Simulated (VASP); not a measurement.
# CuTe (Pmmn) in VASP: further runs

CuTe is run at these levels: PBEsol+U; tasks: single point.

Everything below comes from runs of VASP 6.6.1. Logs are shortened: lines on timing, memory, paths and dates and some standing lists are left out, and cuts for length are marked.

### 1 The cell of the first run

It takes space group Pmmn (No. 59, orthorhombic). Conventional cell: a = 3.100 Å, b = 4.020 Å, c = 6.860 Å, α = 90.00°, β = 90.00°, γ = 90.00°. Within 3.3 Å of Cu (site symmetry mm2) lie 4 Te at 2.54 to 2.73 Å and 6 Cu at 2.63 to 3.10 Å. Te (site symmetry mm2) has 4 Cu at 2.54 to 2.73 Å and 2 Te at 3.10 Å within 3.3 Å.

### 2 Single point, PBEsol+U, collinear spin

INCAR

```
SYSTEM = CuTe
PREC = Accurate
ENCUT = 520
EDIFF = 1E-6
ISMEAR = 0
SIGMA = 0.05
LREAL = .FALSE.
LASPH = .TRUE.
NELM = 150
ALGO = Normal
ISIF = 2
LWAVE = .FALSE.
LCHARG = .FALSE.
ISPIN = 2
MAGMOM = 1 -1 0 0
LORBIT = 11
LMAXMIX = 4
LDAU = .TRUE.
LDAUTYPE = 2
LDAUL = 2 -1
LDAUU = 1 0
LDAUJ = 0 0
LDAUPRINT = 1
GGA = PS
NBANDS = 29
```

KPOINTS

```
Automatic mesh
0
G
  6 5 3
  0 0 0
```

POSCAR

```
CuTe
1.0
    3.0999997600      0.0000000000      0.0000000000
    0.0000000000      4.0199996900      0.0000000000
    0.0000000000      0.0000000000      6.8599994700
Cu Te
2 2
Direct
    0.0000000000      0.5000000000      0.4490000000
    0.5000000000      0.0000000000      0.5510000000
    0.0000000000      0.0000000000      0.2230000000
    0.5000000000      0.5000000000      0.7770000000
```

Potentials or basis: VASP PAW PBE potentials, release 64 (Cu, Te).

Run with:

```
> cat potpaw_PBE.64/Cu/POTCAR potpaw_PBE.64/Te/POTCAR > POTCAR
> mpirun -np 1 vasp_std > vasp.out
```

OUTCAR:

```text
SYSTEM = CuTe
   PREC = Accurate
   ENCUT = 520
   EDIFF = 1E-6
   ISMEAR = 0
   LREAL = .FALSE.
   LASPH = .TRUE.
   NELM = 150
   ISIF = 2
   ISPIN = 2
   LORBIT = 11
   GGA = PS

 ion  position               nearest neighbor table
   1  0.000  0.500  0.449-   3 2.54   3 2.54   2 2.63   2 2.63   2 2.63   2 2.63   4 2.73   4 2.73

   2  0.500  0.000  0.551-   4 2.54   4 2.54   1 2.63   1 2.63   1 2.63   1 2.63   3 2.73   3 2.73

   3  0.000  0.000  0.223-   1 2.54   1 2.54   2 2.73   2 2.73
   4  0.500  0.500  0.777-   2 2.54   2 2.54   1 2.73   1 2.73

  LATTYP: Found a simple orthorhombic cell.
 ALAT       =     3.0999997600
 B/A-ratio  =     1.2967741939
 C/A-ratio  =     2.2129032262

  Lattice vectors:

 A1 = (   3.0999997600,   0.0000000000,   0.0000000000)
 A2 = (   0.0000000000,   4.0199996900,   0.0000000000)
 A3 = (   0.0000000000,   0.0000000000,   6.8599994700)

Analysis of symmetry for initial positions (statically):
=====================================================================
 Subroutine PRICEL returns:
 Original cell was already a primitive cell.

 Routine SETGRP: Setting up the symmetry group for a
 simple orthorhombic supercell.

 Subroutine GETGRP returns: Found  8 space group operations
 (whereof  4 operations were pure point group operations)
 out of a pool of  8 trial point group operations.

The static configuration has the point symmetry C_2v.
 The point group associated with its full space group is D_2h.

Analysis of symmetry for dynamics (positions and initial velocities):
=====================================================================
 Subroutine PRICEL returns:
 Original cell was already a primitive cell.

 Routine SETGRP: Setting up the symmetry group for a
 simple orthorhombic supercell.

 Subroutine GETGRP returns: Found  8 space group operations
 (whereof  4 operations were pure point group operations)
 out of a pool of  8 trial point group operations.

The dynamic configuration has the point symmetry C_2v.
 The point group associated with its full space group is D_2h.

Analysis of structural, dynamic, and magnetic symmetry:
=====================================================================
 Subroutine PRICEL returns:
 Original cell was already a primitive cell.

 Routine SETGRP: Setting up the symmetry group for a
 simple orthorhombic supercell.

 Subroutine GETGRP returns: Found  8 space group operations
 (whereof  4 operations were pure point group operations)
 out of a pool of  8 trial point group operations.

The overall configuration has the point symmetry C_2v.
 The point group associated with its full space group is D_2h.

 Subroutine INISYM returns: Found  8 space group operations
 (whereof  4 operations are pure point group operations),
 and found     1 'primitive' translations

----------------------------------------------------------------------------------------

                                     Primitive cell

  volume of cell :      85.4893

  direct lattice vectors                    reciprocal lattice vectors
     3.099999760  0.000000000  0.000000000     0.322580670  0.000000000  0.000000000
     0.000000000  4.019999690  0.000000000     0.000000000  0.248756238  0.000000000
     0.000000000  0.000000000  6.859999470     0.000000000  0.000000000  0.145772606

  length of vectors
     3.099999760  4.019999690  6.859999470     0.322580670  0.248756238  0.145772606

  position of ions in fractional coordinates (direct lattice)
     0.000000000  0.500000000  0.449000000
[... 151 lines left out ...]
  o =  0.9214  v =  1.0000  0.0000  0.0000  0.0000  0.0000  0.0000  0.0000  0.0000  0.0000  0.0000      0.0000  0.0000  0.0000  0.0000  0.0000  0.0000  0.0000  0.0000  0.0000  0.0000
  o =  0.9290  v =  0.0000  0.0000  0.0000  0.0000  0.0000  0.0000  0.0000 -0.0000 -1.0000  0.0000      0.0000  0.0000  0.0000  0.0000  0.0000  0.0000  0.0000  0.0000  0.0000  0.0000
  o =  0.9291  v =  0.0000  0.0000  0.0000 -1.0000 -0.0000  0.0000  0.0000  0.0000  0.0000  0.0000      0.0000  0.0000  0.0000  0.0000  0.0000  0.0000  0.0000  0.0000  0.0000  0.0000
  o =  0.9308  v =  0.0000  0.0000  0.0000  0.0000  0.0000  0.0000  0.0000 -0.9999  0.0000  0.0137      0.0000  0.0000  0.0000  0.0000  0.0000  0.0000  0.0000  0.0000  0.0000  0.0000
  o =  0.9309  v =  0.0000  0.0000 -0.9999 -0.0000  0.0136  0.0000  0.0000  0.0000  0.0000  0.0000      0.0000  0.0000  0.0000  0.0000  0.0000  0.0000  0.0000  0.0000  0.0000  0.0000
  o =  0.9408  v =  0.0000  0.0000  0.0000  0.0000  0.0000  0.0000  0.0000 -0.0137 -0.0000 -0.9999      0.0000  0.0000  0.0000  0.0000  0.0000  0.0000  0.0000  0.0000  0.0000  0.0000
  o =  0.9410  v =  0.0000  0.0000 -0.0136  0.0000 -0.9999  0.0000  0.0000  0.0000  0.0000  0.0000      0.0000  0.0000  0.0000  0.0000  0.0000  0.0000  0.0000  0.0000  0.0000  0.0000

atom =   2  type =  1  l = 2

 onsite density matrix

spin component  1

  0.9213  0.0000  0.0000  0.0000  0.0000
  0.0000  0.9128  0.0000  0.0000  0.0000
  0.0000  0.0000  0.9308  0.0000  0.0001
  0.0000  0.0000  0.0000  0.9290  0.0000
  0.0000  0.0000  0.0001  0.0000  0.9408

spin component  2

  0.9214  0.0000  0.0000  0.0000  0.0000
  0.0000  0.9129  0.0000  0.0000  0.0000
  0.0000  0.0000  0.9309  0.0000  0.0001
  0.0000  0.0000  0.0000  0.9291  0.0000
  0.0000  0.0000  0.0001  0.0000  0.9410

 occupancies and eigenvectors

  o =  0.9128  v =  0.0000  1.0000  0.0000  0.0000  0.0000  0.0000  0.0000  0.0000  0.0000  0.0000      0.0000  0.0000  0.0000  0.0000  0.0000  0.0000  0.0000  0.0000  0.0000  0.0000
  o =  0.9129  v =  0.0000  0.0000  0.0000  0.0000  0.0000  0.0000  1.0000  0.0000  0.0000  0.0000      0.0000  0.0000  0.0000  0.0000  0.0000  0.0000  0.0000  0.0000  0.0000  0.0000
  o =  0.9213  v =  1.0000  0.0000  0.0000  0.0000  0.0000  0.0000  0.0000  0.0000  0.0000  0.0000      0.0000  0.0000  0.0000  0.0000  0.0000  0.0000  0.0000  0.0000  0.0000  0.0000
  o =  0.9214  v =  0.0000  0.0000  0.0000  0.0000  0.0000  1.0000  0.0000  0.0000  0.0000  0.0000      0.0000  0.0000  0.0000  0.0000  0.0000  0.0000  0.0000  0.0000  0.0000  0.0000
  o =  0.9290  v =  0.0000  0.0000  0.0000 -1.0000  0.0000  0.0000  0.0000  0.0000  0.0000  0.0000      0.0000  0.0000  0.0000  0.0000  0.0000  0.0000  0.0000  0.0000  0.0000  0.0000
  o =  0.9291  v =  0.0000  0.0000  0.0000  0.0000  0.0000  0.0000  0.0000  0.0000 -1.0000 -0.0000      0.0000  0.0000  0.0000  0.0000  0.0000  0.0000  0.0000  0.0000  0.0000  0.0000
  o =  0.9308  v =  0.0000  0.0000 -0.9999  0.0000  0.0137  0.0000  0.0000  0.0000  0.0000  0.0000      0.0000  0.0000  0.0000  0.0000  0.0000  0.0000  0.0000  0.0000  0.0000  0.0000
  o =  0.9309  v =  0.0000  0.0000  0.0000  0.0000  0.0000  0.0000  0.0000 -0.9999 -0.0000  0.0136      0.0000  0.0000  0.0000  0.0000  0.0000  0.0000  0.0000  0.0000  0.0000  0.0000
  o =  0.9408  v =  0.0000  0.0000 -0.0137  0.0000 -0.9999  0.0000  0.0000  0.0000  0.0000  0.0000      0.0000  0.0000  0.0000  0.0000  0.0000  0.0000  0.0000  0.0000  0.0000  0.0000
  o =  0.9410  v =  0.0000  0.0000  0.0000  0.0000  0.0000  0.0000  0.0000 -0.0136  0.0000 -0.9999      0.0000  0.0000  0.0000  0.0000  0.0000  0.0000  0.0000  0.0000  0.0000  0.0000

 number of electron      34.0000022 magnetization      -0.0000000

 Free energy of the ion-electron system (eV)
  ---------------------------------------------------
  ext. energy  EPLUGINS =         0.00000000
  ---------------------------------------------------
  free energy    TOTEN  =       -15.08341189 eV

  energy without entropy =      -15.08036240  energy(sigma->0) =      -15.08188714

 E-fermi :   6.9294     XC(G=0): -10.4879

 val. band max:        6.9069313926   @ k =   0.1667   0.2000   0.3333
 cond. band min:       7.2332172289   @ k =   0.0000   0.0000   0.0000
 fundamental gap:      0.3262858363
 Fermi energy:         6.9294067472

 spin component 1

 k-point     1 :       0.0000    0.0000    0.0000
  band No.  band energies     occupation
      1      -6.5045      1.00000
      2      -5.4179      1.00000
      3       0.1102      1.00000
      4       2.4130      1.00000
      5       2.4800      1.00000
      6       3.3146      1.00000
[... 757 lines left out ...]
     28      18.8680      0.00000
     29      19.9797      0.00000
 Fermi energy:         6.9294067472

 spin component 2

 k-point     1 :       0.0000    0.0000    0.0000
  band No.  band energies     occupation
      1      -6.5045      1.00000
      2      -5.4179      1.00000
      3       0.1102      1.00000
      4       2.4130      1.00000
      5       2.4800      1.00000
      6       3.3146      1.00000
[... 757 lines left out ...]
     28      18.8680      0.00000
     29      19.9798      0.00000

------------------------ aborting loop because EDIFF is reached ----------------------------------------

  FORCE on cell =-STRESS in cart. coord.  units (eV):
  Direction    XX          YY          ZZ          XY          YZ          ZX
  --------------------------------------------------------------------------------------
  -------------------------------------------------------------------------------------
  Total        0.9569300      0.4905441      0.7066032      0.0000000      0.0000000      0.0000000
  in kB       17.9340752      9.1934148     13.2426346      0.0000000      0.0000000      0.0000000
  external PRESSURE =      13.4567082 kB  Pullay stress =       0.0000000 kB

 VOLUME and BASIS-vectors are now :
 -----------------------------------------------------------------------------
  energy-cutoff  :      520.00
  volume of cell :       85.49
      direct lattice vectors                 reciprocal lattice vectors
     3.099999760  0.000000000  0.000000000     0.322580670  0.000000000  0.000000000
     0.000000000  4.019999690  0.000000000     0.000000000  0.248756238  0.000000000
     0.000000000  0.000000000  6.859999470     0.000000000  0.000000000  0.145772606

 POSITION                                       TOTAL-FORCE (eV/Angst)
 -----------------------------------------------------------------------------------
      0.00000      2.01000      3.08014         0.000000      0.000000      0.263710
      1.55000      0.00000      3.77986         0.000000      0.000000     -0.263710
      0.00000      0.00000      1.52978         0.000000      0.000000     -0.185158
      1.55000      2.01000      5.33022         0.000000      0.000000      0.185158
 -----------------------------------------------------------------------------------
    total drift:                                0.000000      0.000000      0.000000

  FREE ENERGIE OF THE ION-ELECTRON SYSTEM (eV)
  ---------------------------------------------------
  free  energy   TOTEN  =       -15.0834118884 eV

  energy  without entropy=      -15.0803623996  energy(sigma->0) =      -15.08188714

 total charge

# of ion       s       p       d       tot
------------------------------------------
    1        0.404   0.382   9.249  10.036
    2        0.404   0.382   9.249  10.036
    3        1.395   1.901   0.063   3.359
    4        1.395   1.901   0.063   3.359
--------------------------------------------------
tot          3.598   4.566  18.624  26.789

 magnetization (x)

# of ion       s       p       d       tot
------------------------------------------
    1       -0.000   0.000  -0.000  -0.000
    2        0.000  -0.000   0.000   0.000
    3       -0.000  -0.000  -0.000  -0.000
    4        0.000   0.000   0.000   0.000
--------------------------------------------------
tot          0.000   0.000   0.000   0.000
```

Run time: 2.3 min. Hardware: 1 thread of Intel Xeon 8481C, shared host; peak memory 0.27 GiB.

Results:

```yaml
Free_energy: -15.0834 eV
Pressure: 1.3 GPa
Largest_force: 0.264 eV/Å
Band_gap_on_the_k_mesh: zero (filled and empty bands overlap)
Net_moment: 0.00 μB per cell
Valence_electrons_inside_the_program's_atomic_spheres: Cu 10.04; Te 3.36
```

Forces on the atoms (eV/Å):
```
Cu   0.000  0.000  0.264
Cu   0.000  0.000 -0.264
Te   0.000  0.000 -0.185
Te   0.000  0.000  0.185
```

Stress tensor (GPa, compression positive):
```
1.79 0.00 0.00
0.00 0.92 0.00
0.00 0.00 1.32
```

Eigenvalues of the final occupation matrices:
| site | spin | trace | eigenvalues |
| --- | --- | --- | --- |
| site 1 d | 1 | 4.64 | 0.91 0.92 0.93 0.93 0.94 |
| site 1 d | 2 | 4.63 | 0.91 0.92 0.93 0.93 0.94 |
| site 2 d | 1 | 4.63 | 0.91 0.92 0.93 0.93 0.94 |
| site 2 d | 2 | 4.64 | 0.91 0.92 0.93 0.93 0.94 |

Caveat: the PAW data sets were made with another functional, which shifts forces and pressure a little; spin-orbit coupling is left out, which moves the levels of the heavy elements; this functional lacks dispersion, which binds layers or chains, so the pressure and a relaxed spacing across them are unreliable; the U is typed as a test and isn't derived for this compound.

### 3 Single point, PBEsol+U, collinear spin, zero start

INCAR

```
ALGO = Normal ; EDIFF = 1E-6
ENCUT = 520 ; GGA = PS
ISIF = 2 ; ISMEAR = 0
ISPIN = 2 ; LASPH = True
LCHARG = False ; LDAU = True
LDAUJ = 0 0 ; LDAUL = 2 -1
LDAUPRINT = 1 ; LDAUTYPE = 2
LDAUU = 1 0 ; LMAXMIX = 4
LORBIT = 11 ; LREAL = False
LWAVE = False ; MAGMOM = 0 0 0 0
NBANDS = 29 ; NELM = 150
PREC = Accurate ; SIGMA = 0.05
```

KPOINTS

```
k-points
0
Gamma
  6 5 3
```

POSCAR is that of step 2.

Potentials or basis: VASP PAW PBE potentials, release 64 (Cu, Te).

Run with:

```
> cat potpaw_PBE.64/Cu/POTCAR potpaw_PBE.64/Te/POTCAR > POTCAR
> mpirun -np 1 vasp_std > vasp.out
```

It took 2 min on 1 thread of Intel Xeon 8481C, shared host; peak memory 0.27 GiB.

The run converged. Its results:

```
Free energy                                           : -15.0834 eV
Pressure                                              : 1.3 GPa
Largest force                                         : 0.264 eV/Å
Band gap on the k mesh                                : zero (filled and empty bands overlap)
Net moment                                            : 0.00 μB per cell
Valence electrons inside the program's atomic spheres : Cu 10.04; Te 3.36
```

Forces on the atoms (eV/Å):
```
Cu   0.000  0.000  0.264
Cu   0.000  0.000 -0.264
Te   0.000  0.000 -0.185
Te   0.000  0.000  0.185
```

Stress tensor (GPa, compression positive):
```
1.79 0.00 0.00
0.00 0.91 0.00
0.00 0.00 1.32
```

Levels at points of the mesh, in eV from the Fermi level:
Spin up:
```
           k point  band 14  band 15  band 16  band 17  band 18  band 19  band 20  band 21
(0.00, 0.00, 0.00)    -2.12    -0.91     0.30     1.70     1.99     2.50     3.49     3.86
(0.50, 0.00, 0.00)    -2.60    -1.43    -1.43     0.58     0.58     3.35     3.35     5.36
```
Spin down:
| k point | band 13 | band 14 | band 15 | band 16 | band 17 | band 18 | band 19 | band 20 | band 21 | band 22 |
| --- | --- | --- | --- | --- | --- | --- | --- | --- | --- | --- |
| (0.00, 0.00, 0.00) | -2.43 | -2.12 | -0.91 | 0.30 | 1.70 | 1.99 | 2.50 | 3.49 | 3.86 | 4.99 |
| (0.50, 0.00, 0.00) | -2.60 | -2.60 | -1.43 | -1.43 | 0.58 | 0.58 | 3.35 | 3.35 | 5.36 | 5.36 |

Eigenvalues of the final occupation matrices:
| site | spin | trace | eigenvalues |
| --- | --- | --- | --- |
| site 1 d | 1 | 4.63 | 0.91 0.92 0.93 0.93 0.94 |
| site 1 d | 2 | 4.63 | 0.91 0.92 0.93 0.93 0.94 |
| site 2 d | 1 | 4.63 | 0.91 0.92 0.93 0.93 0.94 |
| site 2 d | 2 | 4.63 | 0.91 0.92 0.93 0.93 0.94 |

Caveat: the PAW data sets were made with another functional, which shifts forces and pressure a little; spin-orbit coupling is left out, which moves the levels of the heavy elements; this functional lacks dispersion, which binds layers or chains, so the pressure and a relaxed spacing across them are unreliable; the U is typed as a test and isn't derived for this compound.

The gap in the log of VASP goes by the Fermi energy; the results here count the filled bands.